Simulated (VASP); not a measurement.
# GaPt (P2_13) in VASP: further runs

The runs below take GaPt through single point, with PBEsol.

All numbers are computed with VASP 6.6.1; they aren't measurements. Logs are shortened: lines on timing, memory, paths and dates and some standing lists are left out, and cuts for length are marked.

## Step 1: The cell of the first run

It takes space group P2_13 (No. 198, cubic). The conventional cell has a = 4.802 Å, b = 4.802 Å, c = 4.802 Å, α = 90.00°, β = 90.00°, γ = 90.00°. Ga (site symmetry 3) has 7 Pt at 2.55 to 2.60 Å and 6 Ga at 2.97 Å within 3.4 Å. Within 3.4 Å of Pt (site symmetry 3) lie 7 Ga at 2.55 to 2.60 Å and 6 Pt at 2.96 Å.

## Step 2: Single point, PBEsol (13.85 Å³/atom)

The input, INCAR:

```
PREC     = Accurate       # precision mode
ENCUT    = 500            # plane-wave cutoff, eV
EDIFF    = 1E-6           # SCF threshold, eV
ISMEAR   = 0              # smearing method
SIGMA    = 0.1            # smearing width, eV
LREAL    = F              # projectors in reciprocal space
LASPH    = T              # aspherical terms in the spheres
NELM     = 120            # most SCF steps
ALGO     = Normal         # electronic algorithm
ISIF     = 2              # what is computed and relaxed
LWAVE    = F              # write WAVECAR
LCHARG   = F              # write CHGCAR
GGA      = PS             # functional
NBANDS   = 56             # bands
GGA_COMPAT= F
```

The input, KPOINTS:

```
Automatic mesh
0
Gamma
  8 8 8
```

The input, POSCAR:

```
GaPt
1.0
    4.8024409136      0.0000000000      0.0000000000
    0.0000000000      4.8024409136      0.0000000000
    0.0000000000      0.0000000000      4.8024409136
Ga Pt
4 4
Direct
    0.0941140870      0.0941140870      0.0941140870
    0.4058859130      0.9058859130      0.5941140870
    0.9058859130      0.5941140870      0.4058859130
    0.5941140870      0.4058859130      0.9058859130
    0.4003428081      0.4003428081      0.4003428081
    0.0996571919      0.5996571919      0.9003428081
    0.5996571919      0.9003428081      0.0996571919
    0.9003428081      0.0996571919      0.5996571919
```

Potentials or basis: VASP PAW PBE potentials, release 64 (Ga_d, Pt).

Launch:

```console
> cat potpaw_PBE.64/Ga_d/POTCAR potpaw_PBE.64/Pt/POTCAR > POTCAR
> mpirun -np 1 vasp_std > vasp.out
```

OUTCAR:

```text
PREC = Accurate
   ENCUT = 500
   EDIFF = 1E-6
   ISMEAR = 0
   LREAL = F
   LASPH = T
   NELM = 120
   ISIF = 2
   GGA = PS

 ion  position               nearest neighbor table
   1  0.094  0.094  0.094-   5 2.55   6 2.55   7 2.55   8 2.55   6 2.60   8 2.60   7 2.60
   2  0.406  0.906  0.594-   6 2.55   5 2.55   7 2.55   8 2.55   7 2.60   5 2.60   8 2.60
   3  0.906  0.594  0.406-   7 2.55   6 2.55   5 2.55   8 2.55   8 2.60   6 2.60   5 2.60
   4  0.594  0.406  0.906-   8 2.55   6 2.55   7 2.55   5 2.55   6 2.60   5 2.60   7 2.60
   5  0.400  0.400  0.400-   1 2.55   2 2.55   3 2.55   4 2.55   2 2.60   4 2.60   3 2.60   6 2.96
                             7 2.96   8 2.96   6 2.96   7 2.96   8 2.96
   6  0.100  0.600  0.900-   2 2.55   1 2.55   3 2.55   4 2.55   3 2.60   1 2.60   4 2.60   8 2.96
                             5 2.96   5 2.96   8 2.96   7 2.96   7 2.96
   7  0.600  0.900  0.100-   3 2.55   2 2.55   1 2.55   4 2.55   4 2.60   2 2.60   1 2.60   8 2.96
                             5 2.96   8 2.96   5 2.96   6 2.96   6 2.96
   8  0.900  0.100  0.600-   4 2.55   2 2.55   3 2.55   1 2.55   2 2.60   1 2.60   3 2.60   7 2.96
                             5 2.96   7 2.96   6 2.96   6 2.96   5 2.96

  LATTYP: Found a simple cubic cell.
 ALAT       =     4.8024409136

  Lattice vectors:

 A1 = (   4.8024409136,   0.0000000000,   0.0000000000)
 A2 = (   0.0000000000,   4.8024409136,   0.0000000000)
 A3 = (   0.0000000000,   0.0000000000,   4.8024409136)

Analysis of symmetry for initial positions (statically):
=====================================================================
 Subroutine PRICEL returns:
 Original cell was already a primitive cell.

 Routine SETGRP: Setting up the symmetry group for a
 simple cubic supercell.

 Subroutine GETGRP returns: Found 12 space group operations
 (whereof  3 operations were pure point group operations)
 out of a pool of 48 trial point group operations.

The static configuration has the point symmetry C_3 .
 The point group associated with its full space group is T   .

Analysis of symmetry for dynamics (positions and initial velocities):
=====================================================================
 Subroutine PRICEL returns:
 Original cell was already a primitive cell.

 Routine SETGRP: Setting up the symmetry group for a
 simple cubic supercell.

 Subroutine GETGRP returns: Found 12 space group operations
 (whereof  3 operations were pure point group operations)
 out of a pool of 48 trial point group operations.

The dynamic configuration has the point symmetry C_3 .
 The point group associated with its full space group is T   .

 Subroutine INISYM returns: Found 12 space group operations
 (whereof  3 operations are pure point group operations),
 and found     1 'primitive' translations

----------------------------------------------------------------------------------------

                                     Primitive cell

  volume of cell :     110.7608

  direct lattice vectors                    reciprocal lattice vectors
     4.802440914  0.000000000  0.000000000     0.208227445  0.000000000  0.000000000
     0.000000000  4.802440914  0.000000000     0.000000000  0.208227445  0.000000000
     0.000000000  0.000000000  4.802440914     0.000000000  0.000000000  0.208227445

  length of vectors
     4.802440914  4.802440914  4.802440914     0.208227445  0.208227445  0.208227445

  position of ions in fractional coordinates (direct lattice)
     0.094114087  0.094114087  0.094114087
     0.405885913  0.905885913  0.594114087
     0.905885913  0.594114087  0.405885913
     0.594114087  0.405885913  0.905885913
     0.400342808  0.400342808  0.400342808
     0.099657192  0.599657192  0.900342808
     0.599657192  0.900342808  0.099657192
     0.900342808  0.099657192  0.599657192

  ion indices of the primitive-cell ions
   primitive index   ion index
                 1           1
                 2           2
                 3           3
                 4           4
                 5           5
                 6           6
                 7           7
                 8           8

----------------------------------------------------------------------------------------

 KPOINTS: Automatic mesh

Automatic generation of k-mesh.
 Grid dimensions read from file:
 generate k-points for:    8    8    8

 Generating k-lattice:

  Cartesian coordinates                     Fractional coordinates (reciprocal lattice)
     0.026028431  0.000000000  0.000000000     0.125000000  0.000000000  0.000000000
     0.000000000  0.026028431  0.000000000     0.000000000  0.125000000  0.000000000
     0.000000000  0.000000000  0.026028431     0.000000000  0.000000000  0.125000000

  Length of vectors
     0.026028431  0.026028431  0.026028431

  Shift w.r.t. Gamma in fractional coordinates (k-lattice)
     0.000000000  0.000000000  0.000000000

 Subroutine IBZKPT returns following result:
 ===========================================

 Found     45 irreducible k-points:

 Following reciprocal coordinates:
            Coordinates               Weight
  0.000000  0.000000  0.000000      1.000000
  0.125000  0.000000  0.000000      6.000000
  0.250000  0.000000  0.000000      6.000000
  0.375000  0.000000  0.000000      6.000000
  0.500000  0.000000  0.000000      3.000000
  0.125000  0.125000  0.000000     12.000000
[... 16 lines left out ...]
  0.250000  0.125000  0.125000     24.000000
  0.375000  0.125000  0.125000     24.000000
 [... further k-points ...]
   k-points           NKPTS =     45   k-points in BZ     NKDIM =     45   number of bands    NBANDS=     56
   number of dos      NEDOS =    301   number of ions     NIONS =      8
   total plane-waves  NPLWV =  46656
   dimension x,y,z NGX =    36 NGY =   36 NGZ =   36
   dimension x,y,z NGXF=    72 NGYF=   72 NGZF=   72
   ions per type =               4   4
   NGX,Y,Z   is equivalent  to a cutoff of  12.46, 12.46, 12.46 a.u.
   NGXF,Y,Z  is equivalent  to a cutoff of  24.92, 24.92, 24.92 a.u.
 SYSTEM =  unknown system
   PREC   = accura    normal or accurate (medium, high low for compatibility)
   ISTART =      0    job   : 0-new  1-cont  2-samecut
   ICHARG =      2    charge: 1-file 2-atom 10-const
   ISPIN  =      1    spin polarized calculation?
   LNONCOLLINEAR =      F non collinear calculations
   LSORBIT =      F    spin-orbit coupling
   LASPH  =      T    aspherical Exc in radial PAW
   ENCUT  =  500.0 eV  36.75 Ry    6.06 a.u.   8.76  8.76  8.76*2*pi/ulx,y,z
   NELM   =    120;   NELMIN=  2; NELMDL= -5     # of ELM steps
   EDIFF  = 0.1E-05   stopping-criterion for ELM
   LREAL  =      F    real-space projection
[... 7 lines left out ...]
   TEBEG  =    0.0;   TEEND  =   0.0 temperature during run
   PSTRESS=    0.0 pullay stress
   NELECT =      92.0000    total number of electrons
   NUPDOWN=      -1.0000    fix difference up-down
   EMIN   =  10.00;   EMAX   =-10.00  energy-range for DOS
   EFERMI =   0.00;   METHOD = LEGACY
   ISMEAR =     0;   SIGMA  =   0.10  broadening in eV -4-tet -1-fermi 0-gaus
   EFERMI_NEDOS =   21; number of points for ismear=-14 and -15
   IALGO  =     38    algorithm
   IMIX   =      4    mixing-type and parameters
     AMIX     =   0.40;   BMIX     =  1.00
     AMIX_MAG =   1.60;   BMIX_MAG =  1.00
  volume/ion in A,a.u.               =      13.85        93.43
  Fermi-wavevector in a.u.,A,eV,Ry     =   1.538894  2.908088 32.221251  2.368195
  Thomas-Fermi vector in A             =   2.645198
   LORBIT       =      0    0 simple, 1 ext, 2 COOP (PROOUT), +10 PAW based schemes
   GGA     = PS    functional components
   LHFCALC =     F    Hartree Fock is set to
   AEXX    =    0.0000 exact exchange contribution
   IVDW    =     0    specifies the selected vdW correction
   LEPSILON=     F    determine dielectric tensor
   LRPA    =     F    only Hartree local field effects (RPA)
 non-spin polarized calculation
 Gauss-broadening in eV      SIGMA  =   0.10
  energy-cutoff  :      500.00
  volume of cell :      110.76
 maximum number of plane-waves:      2841
   NGX = 17   NGY = 17   NGZ = 17

 number of electron      92.0000008 magnetization

 Free energy of the ion-electron system (eV)
  ---------------------------------------------------
  ext. energy  EPLUGINS =         0.00000000
  ---------------------------------------------------
  free energy    TOTEN  =       -46.24434083 eV

  energy without entropy =      -46.23531186  energy(sigma->0) =      -46.23982634

 E-fermi :  10.6399     XC(G=0): -13.4640

 val. band max:       10.5859485041   @ k =   0.3750   0.3750   0.0000
 cond. band min:      10.6530383863   @ k =   0.5000   0.3750   0.0000
 fundamental gap:      0.0670898822
 Fermi energy:        10.6398621018

 k-point     1 :       0.0000    0.0000    0.0000
  band No.  band energies     occupation
      1      -4.4718      2.00000
      2      -4.4718      2.00000
      3      -4.4718      2.00000
      4      -4.4513      2.00000
      5      -4.4513      2.00000
      6      -4.4513      2.00000
[... 48 lines left out ...]
     55      15.8917      0.00000
     56      15.8917      0.00000

 k-point     2 :       0.1250    0.0000    0.0000
  band No.  band energies     occupation
      1      -4.4811      2.00000
      2      -4.4780      2.00000
      3      -4.4661      2.00000
      4      -4.4562      2.00000
      5      -4.4528      2.00000
      6      -4.4373      2.00000
[... 48 lines left out ...]
     55      16.0808      0.00000
     56      16.6443      0.00000
[... 1237 lines left out ...]
     55      16.3653      0.00000
     56      16.9836      0.00000

 k-point    24 :       0.3750    0.1250    0.1250
  band No.  band energies     occupation
      1      -4.5050      2.00000
      2      -4.4925      2.00000
      3      -4.4766      2.00000
      4      -4.4561      2.00000
      5      -4.4299      2.00000
      6      -4.4119      2.00000
[... 48 lines left out ...]
     55      16.4654      0.00000
     56      17.4422      0.00000

 [... further k-points ...]

------------------------ aborting loop because EDIFF is reached ----------------------------------------

  FORCE on cell =-STRESS in cart. coord.  units (eV):
  Direction    XX          YY          ZZ          XY          YZ          ZX
  --------------------------------------------------------------------------------------
  -------------------------------------------------------------------------------------
  Total        9.9332317      9.9332317      9.9332317      0.0000000     -0.0000000      0.0000000
  in kB      143.6862000    143.6862000    143.6862000      0.0000000     -0.0000000      0.0000000
  external PRESSURE =     143.6862000 kB  Pullay stress =       0.0000000 kB

 VOLUME and BASIS-vectors are now :
 -----------------------------------------------------------------------------
  energy-cutoff  :      500.00
  volume of cell :      110.76
      direct lattice vectors                 reciprocal lattice vectors
     4.802440914  0.000000000  0.000000000     0.208227445  0.000000000  0.000000000
     0.000000000  4.802440914  0.000000000     0.000000000  0.208227445  0.000000000
     0.000000000  0.000000000  4.802440914     0.000000000  0.000000000  0.208227445

 POSITION                                       TOTAL-FORCE (eV/Angst)
 -----------------------------------------------------------------------------------
      0.45198      0.45198      0.45198         0.000339      0.000339      0.000339
      1.94924      4.35046      2.85320        -0.000339     -0.000339      0.000339
      4.35046      2.85320      1.94924        -0.000339      0.000339     -0.000339
      2.85320      1.94924      4.35046         0.000339     -0.000339     -0.000339
      1.92262      1.92262      1.92262         0.001813      0.001813      0.001813
      0.47860      2.87982      4.32384        -0.001813     -0.001813      0.001813
      2.87982      4.32384      0.47860        -0.001813      0.001813     -0.001813
      4.32384      0.47860      2.87982         0.001813     -0.001813     -0.001813
 -----------------------------------------------------------------------------------
    total drift:                                0.000000      0.000000      0.000000

  FREE ENERGIE OF THE ION-ELECTRON SYSTEM (eV)
  ---------------------------------------------------
  free  energy   TOTEN  =       -46.2443408287 eV

  energy  without entropy=      -46.2353118596  energy(sigma->0) =      -46.23982634
```

Wall time 1.9 min (1 thread of AMD EPYC 9R45 (Zen 5), shared host); peak memory 0.3 GiB.

What came out:

```yaml
Free_energy: -46.2443 eV
Pressure: 14.4 GPa
Largest_force: 0.003 eV/Å
Band_gap_on_the_k_mesh: zero (bands 46 and 47 overlap by 1.21 eV)
```

Forces in eV/Å, atoms in the order of the input:
```
Ga   0.000  0.000  0.000
Ga   0.000  0.000  0.000
Ga   0.000  0.000  0.000
Ga   0.000  0.000  0.000
Pt   0.002  0.002  0.002
Pt  -0.002 -0.002  0.002
Pt  -0.002  0.002 -0.002
Pt   0.002 -0.002 -0.002
```

Levels at points of the mesh, in eV from the Fermi level:
| k point | band 42 | band 43 | band 44 | band 45 | band 46 | band 47 | band 48 | band 49 | band 50 | band 51 |
| --- | --- | --- | --- | --- | --- | --- | --- | --- | --- | --- |
| (0.00, 0.00, 0.00) | -1.57 | -1.57 | -1.57 | -0.16 | -0.16 | -0.16 | 3.51 | 3.51 | 3.51 | 4.69 |
| (0.50, 0.00, 0.00) | -2.39 | -1.56 | -1.56 | -0.66 | -0.66 | 1.46 | 1.46 | 2.25 | 2.25 | 4.59 |
| (0.50, 0.50, 0.00) | -2.51 | -2.17 | -2.17 | 0.34 | 0.34 | 0.94 | 0.94 | 2.81 | 2.81 | 3.02 |
| (0.50, 0.50, 0.50) | -2.44 | -2.44 | -2.44 | -0.88 | -0.88 | -0.88 | -0.88 | 5.90 | 5.90 | 5.90 |

Caveat: the cell stands under pressure; the PAW data sets were made with another functional, which shifts forces and pressure a little; spin-orbit coupling is left out, which moves the levels of the heavy elements.

(Part 1 of 2 ends here.)

The gap in the log of VASP goes by the Fermi energy; the results here count the filled bands.